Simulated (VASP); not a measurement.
# MgTiSbP3O12 (R3c) in VASP: electric field gradients with r2SCAN

Aim: the electric field gradients of MgTiSbP3O12 with r2SCAN.

Program: VASP 6.6.1. These are calculated values, not measurements. Logs are shortened: lines on timing, memory, paths and dates and some standing lists are left out, and cuts for length are marked.

## Step 1: The cell of the first run

It takes space group R3c (No. 161, trigonal). Conventional cell: a = 8.890 Å, b = 8.890 Å, c = 19.909 Å, α = 90.00°, β = 90.00°, γ = 120.00°. Mg (site symmetry 3) has 6 O at 2.11 to 2.19 Å within 2.8 Å. Within 2.5 Å of Ti (site symmetry 3) lie 6 O at 1.91 to 2.15 Å. Sb (site symmetry 3) has 6 O at 2.19 to 2.25 Å within 2.9 Å. P (site symmetry 1) has 4 O at 1.51 to 1.59 Å within 2.0 Å. Within 2.0 Å of O (site symmetry 1) lie 1 P at 1.51 Å. O (site symmetry 1) has 1 P at 1.56 Å and 1 Mg at 2.11 Å and 1 Ti at 2.15 Å within 2.2 Å. O (site symmetry 1) has 1 P at 1.56 Å within 2.1 Å. Within 2.1 Å of O (site symmetry 1) lie 1 P at 1.59 Å and 1 Ti at 1.91 Å.

## Step 2: Electric field gradients, r2SCAN

The input, POSCAR:

```
MgTiSbP3O12
1.0
    4.4448882478      2.5662574264      6.6364811743
   -4.4448882478      2.5662574264      6.6364811743
    0.0000000000     -5.1325148528      6.6364811743
Mg Ti Sb P O
2 2 2 6 24
Direct
    0.9959720000      0.9959720000      0.9959720000
    0.4959720000      0.4959720000      0.4959720000
    0.1504170000      0.1504170000      0.1504170000
    0.6504170000      0.6504170000      0.6504170000
    0.3364040000      0.3364040000      0.3364040000
    0.8364040000      0.8364040000      0.8364040000
    0.0666680000      0.4316130000      0.7548330000
    0.4316130000      0.7548330000      0.0666680000
    0.7548330000      0.0666680000      0.4316130000
    0.2548330000      0.9316130000      0.5666680000
    0.5666680000      0.2548330000      0.9316130000
    0.9316130000      0.5666680000      0.2548330000
    0.0666180000      0.5675950000      0.3286230000
    0.3286230000      0.0666180000      0.5675950000
    0.0702800000      0.2387360000      0.9066840000
    0.5675950000      0.3286230000      0.0666180000
    0.0675950000      0.5666180000      0.8286230000
    0.2463660000      0.4171140000      0.5847310000
    0.2387360000      0.9066840000      0.0702800000
    0.4171140000      0.5847310000      0.2463660000
    0.2020630000      0.0035500000      0.3817290000
    0.5847310000      0.2463660000      0.4171140000
    0.0847310000      0.9171140000      0.7463660000
    0.3817290000      0.2020630000      0.0035500000
    0.5666180000      0.8286230000      0.0675950000
    0.9066840000      0.0702800000      0.2387360000
    0.4066840000      0.7387360000      0.5702800000
    0.8286230000      0.0675950000      0.5666180000
    0.5702800000      0.4066840000      0.7387360000
    0.7463660000      0.0847310000      0.9171140000
    0.7387360000      0.5702800000      0.4066840000
    0.0035500000      0.3817290000      0.2020630000
    0.5035500000      0.7020630000      0.8817290000
    0.9171140000      0.7463660000      0.0847310000
    0.7020630000      0.8817290000      0.5035500000
    0.8817290000      0.5035500000      0.7020630000
```

The input, INCAR.step1:

```
SYSTEM = MgTiSbP3O12
PREC = Accurate
ENCUT = 520
ISMEAR = -1
SIGMA = 0.02
LREAL = Auto
LASPH = .TRUE.
NELM = 100
NBANDS = 130
GGA = PE
ALGO = Normal
EDIFF = 1E-4
LWAVE = .TRUE.
LCHARG = .FALSE.
LUSENCCL = .FALSE.
```

The input, INCAR.step2:

```
SYSTEM = MgTiSbP3O12
PREC = Accurate
ENCUT = 520
EDIFF = 1E-8
ISMEAR = -1
SIGMA = 0.02
LREAL = Auto
LASPH = .TRUE.
NELM = 100
ALGO = Normal
ISIF = 2
LWAVE = .FALSE.
LCHARG = .FALSE.
METAGGA = R2SCAN
LMIXTAU = .TRUE.
LEFG = .TRUE.
NBANDS = 130
ISTART = 1
LUSENCCL = .FALSE.
```

The input, KPOINTS:

```
regular mesh
0
G
  3 3 3
  0 0 0
```

Potentials or basis: VASP PAW PBE potentials, release 64 (Mg, Ti_sv, Sb, P, O).

Started as:

```console
cat potpaw_PBE.64/Mg/POTCAR potpaw_PBE.64/Ti_sv/POTCAR potpaw_PBE.64/Sb/POTCAR potpaw_PBE.64/P/POTCAR potpaw_PBE.64/O/POTCAR > POTCAR
cp INCAR.step1 INCAR
mpirun -np 1 vasp_std > vasp.out
cp INCAR.step2 INCAR
mpirun -np 1 vasp_std > vasp.out
```

OUTCAR:

```text
SYSTEM = MgTiSbP3O12
   PREC = Accurate
   ENCUT = 520
   EDIFF = 1E-8
   ISMEAR = -1
   LREAL = Auto
   LASPH = .TRUE.
   NELM = 100
   ISIF = 2
   METAGGA = R2SCAN
   ISTART = 1

 ion  position               nearest neighbor table
   1  0.996  0.996  0.996-  19 2.11  15 2.11  26 2.11  30 2.19  34 2.19  23 2.19   3 3.07   6 3.18

   2  0.496  0.496  0.496-  27 2.11  31 2.11  29 2.11  22 2.19  18 2.19  20 2.19   4 3.07   5 3.18

   3  0.150  0.150  0.150-  32 1.91  21 1.91  24 1.91  19 2.15  15 2.15  26 2.15   1 3.07
   4  0.650  0.650  0.650-  36 1.91  33 1.91  35 1.91  27 2.15  31 2.15  29 2.15   2 3.07
   5  0.336  0.336  0.336-  22 2.19  18 2.19  20 2.19  13 2.25  14 2.25  16 2.25   2 3.18  12 3.30
                            10 3.30  11 3.30
   6  0.836  0.836  0.836-  30 2.19  34 2.19  23 2.19  17 2.25  25 2.25  28 2.25   1 3.18   7 3.30
                             8 3.30   9 3.30
   7  0.067  0.432  0.755-  17 1.51  15 1.56  18 1.56  36 1.59   6 3.30
   8  0.432  0.755  0.067-  25 1.51  19 1.56  20 1.56  33 1.59   6 3.30
   9  0.755  0.067  0.432-  28 1.51  26 1.56  22 1.56  35 1.59   6 3.30
  10  0.255  0.932  0.567-  14 1.51  27 1.56  23 1.56  21 1.59   5 3.30
  11  0.567  0.255  0.932-  16 1.51  29 1.56  30 1.56  24 1.59   5 3.30
  12  0.932  0.567  0.255-  13 1.51  31 1.56  34 1.56  32 1.59   5 3.30
  13  0.067  0.568  0.329-  12 1.51   5 2.25
  14  0.329  0.067  0.568-  10 1.51   5 2.25
  15  0.070  0.239  0.907-   7 1.56   1 2.11   3 2.15
  16  0.568  0.329  0.067-  11 1.51   5 2.25
  17  0.068  0.567  0.829-   7 1.51   6 2.25
  18  0.246  0.417  0.585-   7 1.56   5 2.19   2 2.19
  19  0.239  0.907  0.070-   8 1.56   1 2.11   3 2.15
  20  0.417  0.585  0.246-   8 1.56   5 2.19   2 2.19
  21  0.202  0.004  0.382-  10 1.59   3 1.91
  22  0.585  0.246  0.417-   9 1.56   5 2.19   2 2.19
  23  0.085  0.917  0.746-  10 1.56   6 2.19   1 2.19
  24  0.382  0.202  0.004-  11 1.59   3 1.91
  25  0.567  0.829  0.068-   8 1.51   6 2.25
  26  0.907  0.070  0.239-   9 1.56   1 2.11   3 2.15
  27  0.407  0.739  0.570-  10 1.56   2 2.11   4 2.15
  28  0.829  0.068  0.567-   9 1.51   6 2.25
  29  0.570  0.407  0.739-  11 1.56   2 2.11   4 2.15
  30  0.746  0.085  0.917-  11 1.56   6 2.19   1 2.19
  31  0.739  0.570  0.407-  12 1.56   2 2.11   4 2.15
  32  0.004  0.382  0.202-  12 1.59   3 1.91
  33  0.504  0.702  0.882-   8 1.59   4 1.91
  34  0.917  0.746  0.085-  12 1.56   6 2.19   1 2.19
  35  0.702  0.882  0.504-   9 1.59   4 1.91
  36  0.882  0.504  0.702-   7 1.59   4 1.91

  LATTYP: Found a trigonal (rhomboedric) cell.
 ALAT       =     8.3896120942
 COS(alpha) =     0.4386057933

  Lattice vectors:

 A1 = (   4.4448882478,   2.5662574264,   6.6364811743)
 A2 = (  -4.4448882478,   2.5662574264,   6.6364811743)
 A3 = (   0.0000000000,  -5.1325148528,   6.6364811743)

Analysis of symmetry for initial positions (statically):
=====================================================================
 Subroutine PRICEL returns:
 Original cell was already a primitive cell.

 Routine SETGRP: Setting up the symmetry group for a
 trigonal (rhombohedral) supercell.

 Subroutine GETGRP returns: Found  6 space group operations
 (whereof  3 operations were pure point group operations)
 out of a pool of 12 trial point group operations.

The static configuration has the point symmetry C_3 .
 The point group associated with its full space group is C_3v.

Analysis of symmetry for dynamics (positions and initial velocities):
=====================================================================
 Subroutine PRICEL returns:
 Original cell was already a primitive cell.

 Routine SETGRP: Setting up the symmetry group for a
 trigonal (rhombohedral) supercell.

 Subroutine GETGRP returns: Found  6 space group operations
[... 154 lines left out ...]
   LREAL  =      T    real-space projection
   EDIFFG = 0.1E-06   stopping-criterion for IOM
   NSW    =      0    number of steps for IOM
   IBRION =     -1    ionic relax: 0-MD 1-quasi-New 2-CG
   NFREE  =      0    steps in history (QN), initial steepest desc. (CG)
   ISIF   =      2    stress and relaxation
   ISYM   =      2    0-nonsym 1-usesym 2-fastsym
   POTIM  = 0.5000    time-step for ionic-motion
   TEBEG  =    0.0;   TEEND  =   0.0 temperature during run
   PSTRESS=    0.0 pullay stress
   NELECT =     212.0000    total number of electrons
   NUPDOWN=      -1.0000    fix difference up-down
   EMIN   =  10.00;   EMAX   =-10.00  energy-range for DOS
   EFERMI =   0.00;   METHOD = LEGACY
   ISMEAR =    -1;   SIGMA  =   0.02  broadening in eV -4-tet -1-fermi 0-gaus
   EFERMI_NEDOS =   21; number of points for ismear=-14 and -15
   IALGO  =     38    algorithm
   IMIX   =      4    mixing-type and parameters
     AMIX     =   0.40;   BMIX     =  1.00
     AMIX_MAG =   1.60;   BMIX_MAG =  1.00
  volume/ion in A,a.u.               =      12.62        85.14
  Fermi-wavevector in a.u.,A,eV,Ry     =   1.269902  2.399766 21.941435  1.612650
  Thomas-Fermi vector in A             =   2.402918
   LORBIT       =      0    0 simple, 1 ext, 2 COOP (PROOUT), +10 PAW based schemes
   METAGGA = R2SCAN    functional components
   LHFCALC =     F    Hartree Fock is set to
   AEXX    =    0.0000 exact exchange contribution
   IVDW    =     0    specifies the selected vdW correction
   LEPSILON=     F    determine dielectric tensor
   LRPA    =     F    only Hartree local field effects (RPA)
 non-spin polarized calculation
  energy-cutoff  :      520.00
  volume of cell :      454.20
 maximum number of plane-waves:     12301
 NGX is ok and might be reduce to    64
   NGX = 31   NGY = 31   NGZ = 31

 number of electron     212.0000001 magnetization

 Free energy of the ion-electron system (eV)
  ---------------------------------------------------
  ext. energy  EPLUGINS =         0.00000000
  ---------------------------------------------------
  free energy    TOTEN  =      -372.43561841 eV

  energy without entropy =     -372.43561841  energy(sigma->0) =     -372.43561841

 E-fermi :   3.7173     XC(G=0): -10.2207

 val. band max:        3.2310510507   @ k =   0.0000   0.0000   0.0000
 cond. band min:       4.6045882914   @ k =   0.3333   0.0000   0.0000
 fundamental gap:      1.3735372408
 Fermi energy:         3.7173411119

 k-point     1 :       0.0000    0.0000    0.0000
  band No.  band energies     occupation
      1     -57.9149      2.00000
      2     -57.9149      2.00000
      3     -33.0510      2.00000
      4     -33.0510      2.00000
      5     -33.0507      2.00000
      6     -33.0507      2.00000
[... 715 lines left out ...]
    117       7.9086      0.00000
    118       7.9611      0.00000
 [bands above 118 left out]

------------------------ aborting loop because EDIFF is reached ----------------------------------------

  FORCE on cell =-STRESS in cart. coord.  units (eV):
  Direction    XX          YY          ZZ          XY          YZ          ZX
  --------------------------------------------------------------------------------------
  -------------------------------------------------------------------------------------
  Total      -14.9699328    -14.9699328    -19.7416823      0.0000000      0.0000000      0.0000000
  in kB      -52.8056326    -52.8056326    -69.6377224      0.0000000      0.0000000      0.0000000
  external PRESSURE =     -58.4163292 kB  Pullay stress =       0.0000000 kB

 VOLUME and BASIS-vectors are now :
 -----------------------------------------------------------------------------
  energy-cutoff  :      520.00
  volume of cell :      454.20
      direct lattice vectors                 reciprocal lattice vectors
     4.444888248  2.566257426  6.636481174     0.112488767  0.064945420  0.050227421
    -4.444888248  2.566257426  6.636481174    -0.112488767  0.064945420  0.050227421
     0.000000000 -5.132514853  6.636481174     0.000000000 -0.129890840  0.050227421

 POSITION                                       TOTAL-FORCE (eV/Angst)
 -----------------------------------------------------------------------------------
      0.00000      0.00000     19.82925        -0.000000     -0.000000     -0.109251
      0.00000      0.00000      9.87453        -0.000000     -0.000000     -0.109251
      0.00000      0.00000      2.99472        -0.000000     -0.000000     -0.036991
      0.00000      0.00000     12.94944        -0.000000     -0.000000     -0.036991
      0.00000      0.00000      6.69762        -0.000000     -0.000000      0.516715
      0.00000      0.00000     16.65234        -0.000000     -0.000000      0.516715
[... 28 lines left out ...]
     -0.79860      1.47994     13.85261        -0.155086      0.186123      0.249049
      1.68096     -0.04837     13.85261         0.238730      0.041247      0.249049
 -----------------------------------------------------------------------------------
    total drift:                                0.000000     -0.000000     -0.011376

  FREE ENERGIE OF THE ION-ELECTRON SYSTEM (eV)
  ---------------------------------------------------
  free  energy   TOTEN  =      -372.4356184132 eV

  energy  without entropy=     -372.4356184132  energy(sigma->0) =     -372.43561841

 Electric field gradients (V/A^2)
---------------------------------------------------------------------
 ion       V_xx      V_yy      V_zz      V_xy      V_xz      V_yz
---------------------------------------------------------------------
   1       5.148     5.148   -10.296    -0.000     0.000    -0.000
   2       5.148     5.148   -10.296     0.000    -0.000     0.000
   3      -3.284    -3.284     6.568    -0.000    -0.000    -0.000
   4      -3.284    -3.284     6.568    -0.000     0.000    -0.000
   5      51.853    51.853  -103.706     0.000     0.000     0.000
   6      51.853    51.853  -103.706    -0.000    -0.000     0.000
[... 28 lines left out ...]
  35     -27.585    15.184    12.401   -47.320   -40.266    61.617
  36      45.472   -57.873    12.401     5.141    73.495     4.064
---------------------------------------------------------------------

 Electric field gradients after diagonalization (V/A^2)
 (convention: |V_zz| > |V_xx| > |V_yy|)
----------------------------------------------------------------------
 ion       V_xx      V_yy      V_zz     asymmetry (V_yy - V_xx)/ V_zz
----------------------------------------------------------------------
   1       5.148     5.148   -10.296       0.000
   2       5.148     5.148   -10.296       0.000
   3      -3.284    -3.284     6.568       0.000
   4      -3.284    -3.284     6.568       0.000
   5      51.853    51.853  -103.706       0.000
   6      51.853    51.853  -103.706       0.000
[... 28 lines left out ...]
  35     -58.137   -46.395   104.533       0.112
  36     -58.137   -46.395   104.533       0.112
----------------------------------------------------------------------

           NMR quadrupolar parameters

 Cq : quadrupolar parameter    Cq=e*Q*V_zz/h
 eta: asymmetry parameters     (V_yy - V_xx)/ V_zz
 Q  : nuclear electric quadrupole moment in mb (millibarn)
----------------------------------------------------------------------
 ion       Cq(MHz)       eta       Q (mb)
----------------------------------------------------------------------
   1      -0.025       0.000       1.000
   2      -0.025       0.000       1.000
   3       0.016       0.000       1.000
   4       0.016       0.000       1.000
   5      -0.251       0.000       1.000
   6      -0.251       0.000       1.000
[... 28 lines left out ...]
  35       0.253       0.112       1.000
  36       0.253       0.112       1.000
----------------------------------------------------------------------
```

It took 7.4 min on 1 × NVIDIA H100 80GB with 1 thread of AMD EPYC 7R13 (Zen 3), shared host; peak memory 1.7 GiB.

What came out:

```
Free energy                             : -372.4356 eV
Pressure                                : -5.8 GPa
Largest force                           : 0.730 eV/Å
Band gap on the k mesh                  : 1.37 eV
Largest electric field gradient by atom : Mg -10.3; Ti +6.6; Sb -103.7; P -28.4; O +78.3, +94.3, +104.6, +104.5 (each value once) V/Å²
```

Forces on the atoms (eV/Å):
```
Mg   0.000  0.000 -0.109
Mg   0.000  0.000 -0.109
Ti   0.000  0.000 -0.037
Ti   0.000  0.000 -0.037
Sb   0.000  0.000  0.517
Sb   0.000  0.000  0.517
P   -0.109  0.019  0.297
P    0.071  0.084  0.297
P    0.038 -0.104  0.297
P   -0.071  0.084  0.297
P   -0.038 -0.104  0.297
P    0.109  0.019  0.297
O   -0.249  0.019 -0.686
O    0.108 -0.225 -0.686
O   -0.262  0.366  0.165
O    0.141  0.206 -0.686
O    0.249  0.019 -0.686
O   -0.157 -0.308 -0.148
O    0.448  0.044  0.165
O   -0.188  0.290 -0.148
O    0.084 -0.227  0.249
O    0.345  0.018 -0.148
O    0.188  0.290 -0.148
O    0.155  0.186  0.249
O   -0.108 -0.225 -0.686
O   -0.186 -0.410  0.165
O   -0.448  0.044  0.165
O   -0.141  0.206 -0.686
O    0.186 -0.410  0.165
O   -0.345  0.018 -0.148
O    0.262  0.366  0.165
O   -0.239  0.041  0.249
O   -0.084 -0.227  0.249
O    0.157 -0.308 -0.148
O   -0.155  0.186  0.249
O    0.239  0.041  0.249
```

Electric field gradients, principal values (V/Å²):
```
atom    least   middle  greatest (by size)
1 Mg    5.148    5.148             -10.296
2 Mg    5.148    5.148             -10.296
3 Ti   -3.284   -3.284               6.568
4 Ti   -3.284   -3.284               6.568
5 Sb   51.853   51.853            -103.706
6 Sb   51.853   51.853            -103.706
 7 P    0.745   27.646             -28.391
 8 P    0.745   27.646             -28.391
 9 P    0.745   27.646             -28.391
10 P    0.745   27.646             -28.391
11 P    0.745   27.646             -28.391
12 P    0.745   27.646             -28.391
13 O  -16.800  -61.543              78.344
14 O  -16.800  -61.543              78.344
15 O  -14.160  -80.168              94.328
16 O  -16.800  -61.543              78.344
17 O  -16.800  -61.543              78.344
18 O  -12.811  -91.759             104.570
19 O  -14.160  -80.168              94.328
20 O  -12.811  -91.759             104.570
21 O  -46.395  -58.137             104.533
22 O  -12.811  -91.759             104.570
23 O  -12.811  -91.759             104.570
24 O  -46.395  -58.137             104.533
25 O  -16.800  -61.543              78.344
26 O  -14.160  -80.168              94.328
27 O  -14.160  -80.168              94.328
28 O  -16.800  -61.543              78.344
29 O  -14.160  -80.168              94.328
30 O  -12.811  -91.759             104.570
31 O  -14.160  -80.168              94.328
32 O  -46.395  -58.137             104.533
33 O  -46.395  -58.137             104.533
34 O  -12.811  -91.759             104.570
35 O  -46.395  -58.137             104.533
36 O  -46.395  -58.137             104.533
```

Caveat: the cell stands under tension; without QUAD_EFG the Cq values of the log hold for a quadrupole moment of 1 mb, not for the nuclei; the PAW data sets were made with another functional, which shifts forces and pressure a little; spin-orbit coupling is left out, which moves the levels of the heavy elements. A k mesh can miss the band edges.
